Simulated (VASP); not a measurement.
**Mesh, vacuum, cutoff and functional for a few sheets of MgI2**

Wanted: the error that each setting leaves in the work function or ionisation potential of a few sheets of MgI2.

Calculated with VASP 6.6.1; PBE; plane waves and PAW (I, Mg), in the first sound run; inputs show where later runs differ.

Report form: the programs' logs are mostly left out.

### 1. Set-up

The cell holds 6 atoms: 4 I and 2 Mg. Its edges and angles: a = 4.140 Å, b = 4.140 Å, c = 25.320 Å, α = 90.0°, β = 90.0°, γ = 120.0°. It derives from MgI2. a few sheets cut from a layered arrangement of the crystal. Vacuum lies along c.

As a file:

```cif
data_structure
_symmetry_space_group_name_H-M 'P 1'
_symmetry_Int_Tables_number 1
_cell_length_a 4.1400
_cell_length_b 4.1400
_cell_length_c 25.3200
_cell_angle_alpha 90.000
_cell_angle_beta 90.000
_cell_angle_gamma 120.000
_cell_volume 375.83
loop_
_atom_site_label
_atom_site_type_symbol
_atom_site_fract_x
_atom_site_fract_y
_atom_site_fract_z
_atom_site_occupancy
I1 I 0.33333 0.66667 0.70379 1
I2 I 0.66667 0.33333 0.56793 1
I3 I 0.33333 0.66667 0.43207 1
I4 I 0.66667 0.33333 0.29621 1
Mg5 Mg 0.00000 0.00000 0.63586 1
Mg6 Mg 0.00000 0.00000 0.36414 1
```

### 2. The base run

The base run sets the number that all others are held against.

INCAR reads:

```
SYSTEM = MgI2
PREC = Normal
ENCUT = 350
EDIFF = 1E-06
NELM = 120
ISMEAR = 0
SIGMA = 0.05
LREAL = .FALSE.
ALGO = Normal
GGA = PE
NBANDS = 22
LORBIT = 11
LWAVE = .FALSE.
LCHARG = .FALSE.
KPAR = 4
LASPH = .TRUE.
IDIPOL = 3
LDIPOL = .TRUE.
DIPOL = 0.5 0.5 0.5
LVHAR = .TRUE.
LVACPOTAV = .TRUE.
NEDOS = 1500
```

POSCAR reads:

```
MgI2
1.0
    4.1400000000      0.0000000000      0.0000000000
   -2.0700000000      3.5853451720      0.0000000000
    0.0000000000      0.0000000000     25.3200000000
I Mg
4 2
Direct
    0.3333333330      0.6666666670      0.7037914690
    0.6666666670      0.3333333330      0.5679304900
    0.3333333330      0.6666666670      0.4320695100
    0.6666666670      0.3333333330      0.2962085310
    0.0000000000      0.0000000000      0.6358609790
    0.0000000000      0.0000000000      0.3641390210
```

KPOINTS reads:

```
Automatic mesh
0
Gamma
9 9 1
0 0 0
```

The projector-augmented-wave data sets are I and Mg (PBE family, release 64).

Launch:

```console
$ mpirun -np 4 vasp_std
```

Elapsed: 15 s, on 4 MPI ranks of Intel Xeon 6975P-C (Granite Rapids), shared host; peak memory 0.91 GiB.

The gap is read on the k-mesh alone, so it is an upper bound where the band edges lie off the mesh.

Numbers from this step:

| Quantity | Value |
| --- | --- |
| electronic cycles | 21 |
| electrons | 32 |
| free energy (TOTEN) | -15.40 eV |
| Fermi energy | -1.392 eV |
| metallic | no |
| dipole moment | 0, 0, 0 e·Å |
| vacuum levels | 4.69, 4.69 eV |
| ionisation potentials of the upper and lower face | 6.302, 6.302 eV |
| electron affinities of the upper and lower face | 2.771, 2.771 eV |
| highest filled level below the vacuum | 6.302 eV |
| gap on the k-mesh | 3.531 eV |
| least direct gap on the k-mesh | 3.801 eV |

The planar average of the electrostatic potential oscillates, so the rows of the table below give means over windows of 1 Å about each position, cut where the curve ends. Its maxima inside the range that stand out by 2 % of the span (Å: eV): 8.5: -0.443, 9.9: -0.470, 12.7: 5.42, 15.4: -0.470, 16.8: -0.443. Its minima: 7.5: -11.3, 9.2: -1.62, 10.9: -11.3, 14.5: -11.3, 16.1: -1.62, 17.8: -11.3.

Zero at the Fermi level. Planar average of the electrostatic potential against height; means over each step:

| height (Å) | planar average of the electrostatic potential (eV) |
| --- | --- |
| 0 | 6.08 |
| 1 | 6.08 |
| 2 | 6.08 |
| 3 | 6.08 |
| 4 | 6.08 |
| 5 | 6.04 |
| 6 | 5.19 |
| 7 | -4.95 |
| 8 | -6.46 |
| 9 | -1.19 |
| 10 | -2.38 |
| 11 | -9.40 |
| 12 | 2.54 |
| 13 | 4.63 |
| 14 | -6.65 |
| 15 | -5.20 |
| 16 | -1.27 |
| 17 | -3.26 |
| 18 | -8.69 |
| 19 | 3.65 |
| 20 | 5.96 |
| 21 | 6.08 |
| 22 | 6.08 |
| 23 | 6.08 |
| 24 | 6.08 |
| 25 | 6.08 |

Density of states in the PAW spheres, an atom over height of the layer and energy from the Fermi level.

Values in states/eV, 22 rows by 6 columns, each cell a mean:
```
0.00 0.00 0.00 0.00 0.00 0.00
0.01 0.00 0.01 0.01 0.00 0.01
0.64 0.02 0.67 0.67 0.02 0.64
1.61 0.05 1.87 1.87 0.05 1.61
1.32 0.06 1.12 1.12 0.06 1.32
1.11 0.06 0.85 0.85 0.06 1.11
0.68 0.05 0.69 0.69 0.05 0.68
0.43 0.04 0.43 0.43 0.04 0.43
0.40 0.04 0.42 0.42 0.04 0.40
0.61 0.14 0.63 0.63 0.14 0.61
0.48 0.17 0.57 0.57 0.17 0.48
0.06 0.02 0.08 0.08 0.02 0.06
0.00 0.00 0.00 0.00 0.00 0.00
0.00 0.00 0.00 0.00 0.00 0.00
0.00 0.00 0.00 0.00 0.00 0.00
0.00 0.00 0.00 0.00 0.00 0.00
0.00 0.00 0.00 0.00 0.00 0.00
0.00 0.00 0.00 0.00 0.00 0.00
0.00 0.00 0.00 0.00 0.00 0.00
0.00 0.00 0.00 0.00 0.00 0.00
0.00 0.00 0.00 0.00 0.00 0.00
0.00 0.00 0.00 0.00 0.00 0.00
```
Columns: height of the layer (Å) from 7.5 to 17.8 (not evenly spaced); rows upwards: energy from the Fermi level (eV) from -7.9 to 0.5.

Force by atom:

| atom | x (eV/Å) | y (eV/Å) | z (eV/Å) | size |
| --- | --- | --- | --- | --- |
| I1 | 0.000 | 0.000 | -0.124 | 0.124 |
| I2 | 0.000 | 0.000 | 0.255 | 0.255 |
| I3 | 0.000 | 0.000 | -0.255 | 0.255 |
| I4 | 0.000 | 0.000 | 0.124 | 0.124 |
| Mg5 | 0.000 | 0.000 | 0.016 | 0.016 |
| Mg6 | 0.000 | 0.000 | -0.016 | 0.016 |

The highest filled level lies 6.30 eV below the vacuum at the upper face.

The map of layer states is cut here 0.5 eV above the Fermi level, so it leaves out the states above that.

### 3. Another mesh, mesh points along a 3, k-mesh 3×3×1

The mesh decides how well the Fermi level or the band edge is found.

INCAR: that of step 2 with these lines changed.

```diff
@@ -14,3 +14,3 @@
 LCHARG = .FALSE.
-KPAR = 4
+NCORE = 4
 LASPH = .TRUE.
@@ -21,2 +21 @@
 LVACPOTAV = .TRUE.
-NEDOS = 1500
```

POSCAR is that of step 2.

KPOINTS reads:

```
Automatic mesh
0
Gamma
3 3 1
0 0 0
```

Launch:

```console
$ mpirun -np 4 vasp_std
```

Elapsed: 7.4 s, on 4 MPI ranks; peak memory 0.49 GiB; 24 s of CPU time.

A gap read on the k-mesh alone can miss the band edges.

This step gave:

* free energy (TOTEN): -15.12 eV
* Fermi energy: -1.327 eV
* vacuum levels: 4.688, 4.688 eV
* ionisation potentials of the upper and lower face: 6.268, 6.268 eV
* electron affinities of the upper and lower face: 2.481, 2.481 eV
* highest filled level below the vacuum: 6.268 eV
* gap on the k-mesh: 3.788 eV
* least direct gap on the k-mesh: 3.788 eV

Force by atom:

| atom | x (eV/Å) | y (eV/Å) | z (eV/Å) | size |
| --- | --- | --- | --- | --- |
| I1 | 0.000 | 0.000 | -0.149 | 0.149 |
| I2 | 0.000 | 0.000 | 0.273 | 0.273 |
| I3 | 0.000 | 0.000 | -0.273 | 0.273 |
| I4 | 0.000 | 0.000 | 0.149 | 0.149 |
| Mg5 | 0.000 | 0.000 | 0.015 | 0.015 |
| Mg6 | 0.000 | 0.000 | -0.015 | 0.015 |

Against the base run its depth below the vacuum changes by -0.03 eV and the energy by +47.5 meV an atom.

### 4. Another mesh, mesh points along a 6, k-mesh 6×6×1

INCAR: that of step 3 with these lines changed.

```diff
@@ -14,3 +14,3 @@
 LCHARG = .FALSE.
-NCORE = 4
+KPAR = 4
 LASPH = .TRUE.
```

POSCAR is that of step 3.

KPOINTS reads:

```
Automatic mesh
0
Gamma
6 6 1
0 0 0
```

Launch:

```console
$ mpirun -np 4 vasp_std
```

It took 13 s on 4 MPI ranks; peak memory 0.84 GiB; 44 s of CPU time.

Against the base run its depth below the vacuum changes by -0.00 eV and the energy by +0.4 meV an atom.

### 5. Another mesh, mesh points along a 12, k-mesh 12×12×1

INCAR is that of step 4.

POSCAR is that of step 4.

KPOINTS reads:

```
Automatic mesh
0
Gamma
12 12 1
0 0 0
```

Launch:

```console
$ mpirun -np 4 vasp_std
```

Elapsed: 16 s, on 4 MPI ranks; peak memory 1 GiB.

Against the base run its depth below the vacuum changes by +0.00 eV and the energy by -0.0 meV an atom.

### 6. Side by side

Times are for 4 MPI ranks of Intel Xeon 6975P-C (Granite Rapids), shared host. The runs compared:

| no. | mesh points along a | highest filled level below the vacuum (eV) | energy at zero smearing (eV) | time | memory (GiB) |
| --- | --- | --- | --- | --- | --- |
| 1 | 3 | 6.268 | -15.12 | 7.4 s | 0.49 |
| 2 | 6 | 6.301 | -15.40 | 13 s | 0.84 |
| 3 | 12 | 6.302 | -15.40 | 16 s | 1.0 |

### 7. Another vacuum, vacuum width 5

Too little vacuum lets the faces of neighbouring images overlap, and too much only costs plane waves.

INCAR is that of step 5.

POSCAR reads:

```
MgI2
1.0
    4.1400000000      0.0000000000      0.0000000000
   -2.0700000000      3.5853451720      0.0000000000
    0.0000000000      0.0000000000     15.3199999902
I Mg
4 2
Direct
    0.3333333330      0.6666666670      0.8368146213
    0.6666666670      0.3333333330      0.6122715410
    0.3333333330      0.6666666670      0.3877284590
    0.6666666670      0.3333333330      0.1631853787
    0.0000000000      0.0000000000      0.7245430803
    0.0000000000      0.0000000000      0.2754569197
```

KPOINTS reads:

```
Automatic mesh
0
Gamma
9 9 1
0 0 0
```

Launch:

```console
$ mpirun -np 4 vasp_std
```

Run time: 7.2 s. Hardware: 4 MPI ranks; peak memory 0.69 GiB.

This step gave:

| Property | Result |
| --- | --- |
| electronic cycles | 13 |
| free energy (TOTEN) | -15.41 eV |
| Fermi energy | 1.712 eV |
| gap on the k-mesh | 3.529 eV |
| least direct gap on the k-mesh | 3.665 eV |

Force by atom:

| atom | x (eV/Å) | y (eV/Å) | z (eV/Å) | size |
| --- | --- | --- | --- | --- |
| I1 | 0.000 | 0.000 | -0.120 | 0.120 |
| I2 | 0.000 | 0.000 | 0.256 | 0.256 |
| I3 | 0.000 | 0.000 | -0.256 | 0.256 |
| I4 | 0.000 | 0.000 | 0.120 | 0.120 |
| Mg5 | 0.000 | 0.000 | 0.016 | 0.016 |
| Mg6 | 0.000 | 0.000 | -0.016 | 0.016 |

The program found no flat vacuum in this gap and printed no vacuum level, so no level below the vacuum can be given.

### 8. Another vacuum, vacuum width 8

INCAR is that of step 7.

POSCAR reads:

```
MgI2
1.0
    4.1400000000      0.0000000000      0.0000000000
   -2.0700000000      3.5853451720      0.0000000000
    0.0000000000      0.0000000000     18.3199999902
I Mg
4 2
Direct
    0.3333333330      0.6666666670      0.7816593885
    0.6666666670      0.3333333330      0.5938864633
    0.3333333330      0.6666666670      0.4061135367
    0.6666666670      0.3333333330      0.2183406115
    0.0000000000      0.0000000000      0.6877729252
    0.0000000000      0.0000000000      0.3122270748
```

KPOINTS is that of step 7.

Launch:

```console
$ mpirun -np 4 vasp_std
```

Elapsed: 8.8 s, on 4 MPI ranks; peak memory 0.76 GiB; 32 s of CPU time.

The program found no flat vacuum in this gap and printed no vacuum level, so no level below the vacuum can be given.

### 9. Another vacuum, vacuum width 24

INCAR is that of step 8.

POSCAR reads:

```
MgI2
1.0
    4.1400000000      0.0000000000      0.0000000000
   -2.0700000000      3.5853451720      0.0000000000
    0.0000000000      0.0000000000     34.3199999902
I Mg
4 2
Direct
    0.3333333330      0.6666666670      0.6503496502
    0.6666666670      0.3333333330      0.5501165503
    0.3333333330      0.6666666670      0.4498834497
    0.6666666670      0.3333333330      0.3496503498
    0.0000000000      0.0000000000      0.6002330999
    0.0000000000      0.0000000000      0.3997669001
```

KPOINTS is that of step 8.

Launch:

```console
$ mpirun -np 4 vasp_std
```

The job ended after 20 s (4 MPI ranks; peak memory 1.1 GiB; 76 s of CPU time).

Against the base run its depth below the vacuum changes by +0.00 eV and the energy by -0.1 meV an atom.

### 10. The series together

Times are for 4 MPI ranks of Intel Xeon 6975P-C (Granite Rapids), shared host. Results by setting:

| no. | vacuum width | electronic cycles | pressure (GPa) | VBM (eV) | CBM (eV) | least direct gap on the k-mesh (eV) | time | memory (GiB) |
| --- | --- | --- | --- | --- | --- | --- | --- | --- |
| 1 | 5 | 13 | 0.3146 | 1.450 | 4.979 | 3.665 | 7.2 s | 0.69 |
| 2 | 8 | 15 | 0.2790 | 0.1798 | 3.711 | 3.77 | 8.8 s | 0.76 |
| 3 | 24 | 21 | 0.1451 | -2.842 | 0.6892 | 3.801 | 20 s | 1.1 |

### 11. A lower cutoff, ENCUT 210

A lower cutoff is cheaper, and the test is whether a potential difference survives it better than the total energy.

INCAR: that of step 9 with these lines changed.

```diff
@@ -2,3 +2,3 @@
 PREC = Normal
-ENCUT = 350
+ENCUT = 210
 EDIFF = 1E-06
```

POSCAR reads:

```
MgI2
1.0
    4.1400000000      0.0000000000      0.0000000000
   -2.0700000000      3.5853451720      0.0000000000
    0.0000000000      0.0000000000     25.3200000000
I Mg
4 2
Direct
    0.3333333330      0.6666666670      0.7037914690
    0.6666666670      0.3333333330      0.5679304900
    0.3333333330      0.6666666670      0.4320695100
    0.6666666670      0.3333333330      0.2962085310
    0.0000000000      0.0000000000      0.6358609790
    0.0000000000      0.0000000000      0.3641390210
```

KPOINTS is that of step 9.

Launch:

```console
$ mpirun -np 4 vasp_std
```

Elapsed: 9 s, on 4 MPI ranks; peak memory 0.63 GiB.

This step gave:

| Property | Result |
| --- | --- |
| Fermi energy | -1.380 eV |
| vacuum levels | 4.689, 4.689 eV |
| ionisation potentials of the upper and lower face | 6.300, 6.300 eV |
| electron affinities of the upper and lower face | 2.767, 2.767 eV |
| highest filled level below the vacuum | 6.300 eV |
| gap on the k-mesh | 3.533 eV |
| least direct gap on the k-mesh | 3.802 eV |

Against the base run its depth below the vacuum changes by -0.00 eV and the energy by +1.3 meV an atom.

### 12. A lower cutoff, ENCUT 280

INCAR: that of step 11 with these lines changed.

```diff
@@ -2,3 +2,3 @@
 PREC = Normal
-ENCUT = 210
+ENCUT = 280
 EDIFF = 1E-06
```

POSCAR is that of step 11.

KPOINTS is that of step 11.

Launch:

```console
$ mpirun -np 4 vasp_std
```

Run time: 11 s. Hardware: 4 MPI ranks; peak memory 0.74 GiB; 41 s of CPU time.

This step gave:

```
Fermi energy                                      : -1.382 eV
vacuum levels                                     : 4.69, 4.69 eV
ionisation potentials of the upper and lower face : 6.301, 6.301 eV
electron affinities of the upper and lower face   : 2.770, 2.770 eV
highest filled level below the vacuum             : 6.301 eV
gap on the k-mesh                                 : 3.531 eV
least direct gap on the k-mesh                    : 3.801 eV
```

Against the base run its depth below the vacuum changes by -0.00 eV and the energy by +0.1 meV an atom.

### 13. Another smearing width, SIGMA 0.02

The width trades sharpness at the Fermi level against the mesh needed.

INCAR: that of step 12 with these lines changed.

```diff
@@ -2,3 +2,3 @@
 PREC = Normal
-ENCUT = 280
+ENCUT = 350
 EDIFF = 1E-06
@@ -6,3 +6,3 @@
 ISMEAR = 0
-SIGMA = 0.05
+SIGMA = 0.02
 LREAL = .FALSE.
```

POSCAR is that of step 12.

KPOINTS is that of step 12.

Launch:

```console
$ mpirun -np 4 vasp_std
```

Run time: 14 s. Hardware: 4 MPI ranks; peak memory 0.95 GiB; 55 s of CPU time.

Numbers from this step:

| Quantity | Value |
| --- | --- |
| Fermi energy | -1.515 eV |
| ionisation potentials of the upper and lower face | 6.302, 6.302 eV |
| electron affinities of the upper and lower face | 2.771, 2.771 eV |
| highest filled level below the vacuum | 6.302 eV |

Against the base run its depth below the vacuum changes by +0.00 eV and the energy by +0.0 meV an atom.

### 14. Another smearing width, SIGMA 0.4

INCAR: that of step 13 with these lines changed.

```diff
@@ -6,3 +6,3 @@
 ISMEAR = 0
-SIGMA = 0.02
+SIGMA = 0.4
 LREAL = .FALSE.
```

POSCAR is that of step 13.

KPOINTS is that of step 13.

Launch:

```console
$ mpirun -np 4 vasp_std
```

Elapsed: 13 s, on 4 MPI ranks; peak memory 0.94 GiB; 48 s of CPU time.

Numbers from this step:

* Fermi energy: 0.1827 eV

Against the base run its depth below the vacuum changes by +0.00 eV and the energy by +0.0 meV an atom.

### 15. Another level, functional LDA, disp none

This step: LDA; plane waves and PAW (I, Mg) (VASP 6.6.1).

Beside the numerical settings stands the choice of exchange and correlation.

INCAR: that of step 14 with these lines changed.

```diff
@@ -6,6 +6,6 @@
 ISMEAR = 0
-SIGMA = 0.4
+SIGMA = 0.05
 LREAL = .FALSE.
 ALGO = Normal
-GGA = PE
+GGA = CA
 NBANDS = 22
```

POSCAR is that of step 14.

KPOINTS is that of step 14.

Launch:

```console
$ mpirun -np 4 vasp_std
```

It took 12 s on 4 MPI ranks; peak memory 0.8 GiB.

The PAW data sets were made with PBE, though LDA sets exist; this is a small mismatch.

Numbers from this step:

```yaml
free_energy_toten: -17.95 eV
fermi_energy: -1.611 eV
vacuum_levels: 4.681, 4.681 eV
ionisation_potentials_of_the_upper_and_lower_face: 6.503, 6.503 eV
electron_affinities_of_the_upper_and_lower_face: 3.121, 3.121 eV
highest_filled_level_below_the_vacuum: 6.503 eV
gap_on_the_k_mesh: 3.381 eV
least_direct_gap_on_the_k_mesh: 3.596 eV
```

Force by atom:

| atom | x (eV/Å) | y (eV/Å) | z (eV/Å) | size |
| --- | --- | --- | --- | --- |
| I1 | 0.000 | 0.000 | -0.401 | 0.401 |
| I2 | 0.000 | 0.000 | 0.359 | 0.359 |
| I3 | 0.000 | 0.000 | -0.359 | 0.359 |
| I4 | 0.000 | 0.000 | 0.401 | 0.401 |
| Mg5 | 0.000 | 0.000 | 0.009 | 0.009 |
| Mg6 | 0.000 | 0.000 | -0.009 | 0.009 |

Against the base run its depth below the vacuum changes by +0.20 eV.

### 16. Another level, functional PBEsol, disp none

This step: PBEsol; plane waves and PAW (I, Mg) (VASP 6.6.1).

INCAR: that of step 15 with these lines changed.

```diff
@@ -9,3 +9,3 @@
 ALGO = Normal
-GGA = CA
+GGA = PS
 NBANDS = 22
```

POSCAR is that of step 15.

KPOINTS is that of step 15.

Launch:

```console
$ mpirun -np 4 vasp_std
```

Run time: 14 s. Hardware: 4 MPI ranks; peak memory 0.94 GiB.

The PAW data sets were made with PBE, which is usual practice but a small mismatch for other functionals.

Against the base run its depth below the vacuum changes by +0.03 eV.

### 17. Another level, functional RPBE, disp none

This step: RPBE; plane waves and PAW (I, Mg) (VASP 6.6.1).

INCAR: that of step 16 with these lines changed.

```diff
@@ -9,3 +9,3 @@
 ALGO = Normal
-GGA = PS
+GGA = RP
 NBANDS = 22
```

POSCAR is that of step 16.

KPOINTS is that of step 16.

Launch:

```console
$ mpirun -np 4 vasp_std
```

The job ended after 14 s (4 MPI ranks; peak memory 0.94 GiB; 53 s of CPU time).

(Continued in part 2 of 2.)

[Lines on the potential files, build, host, timing and source positions are cut from VASP's logs without a mark.]

[Logs are printed without paths, hosts, clocks, repeated set-up lines and the standing remarks that a program may print on its own settings, such as how far it seeks lower states.]

[Hosts, paths, dates, database ids (printed as entryN), source tags and the programs' standing remarks are cut or masked in the printed files.]

[Runs that stopped without an error message from VASP are left out.]

[In band tables of VASP the shares of atoms and orbitals are scaled to a sum of 1 inside the atoms' spheres.]
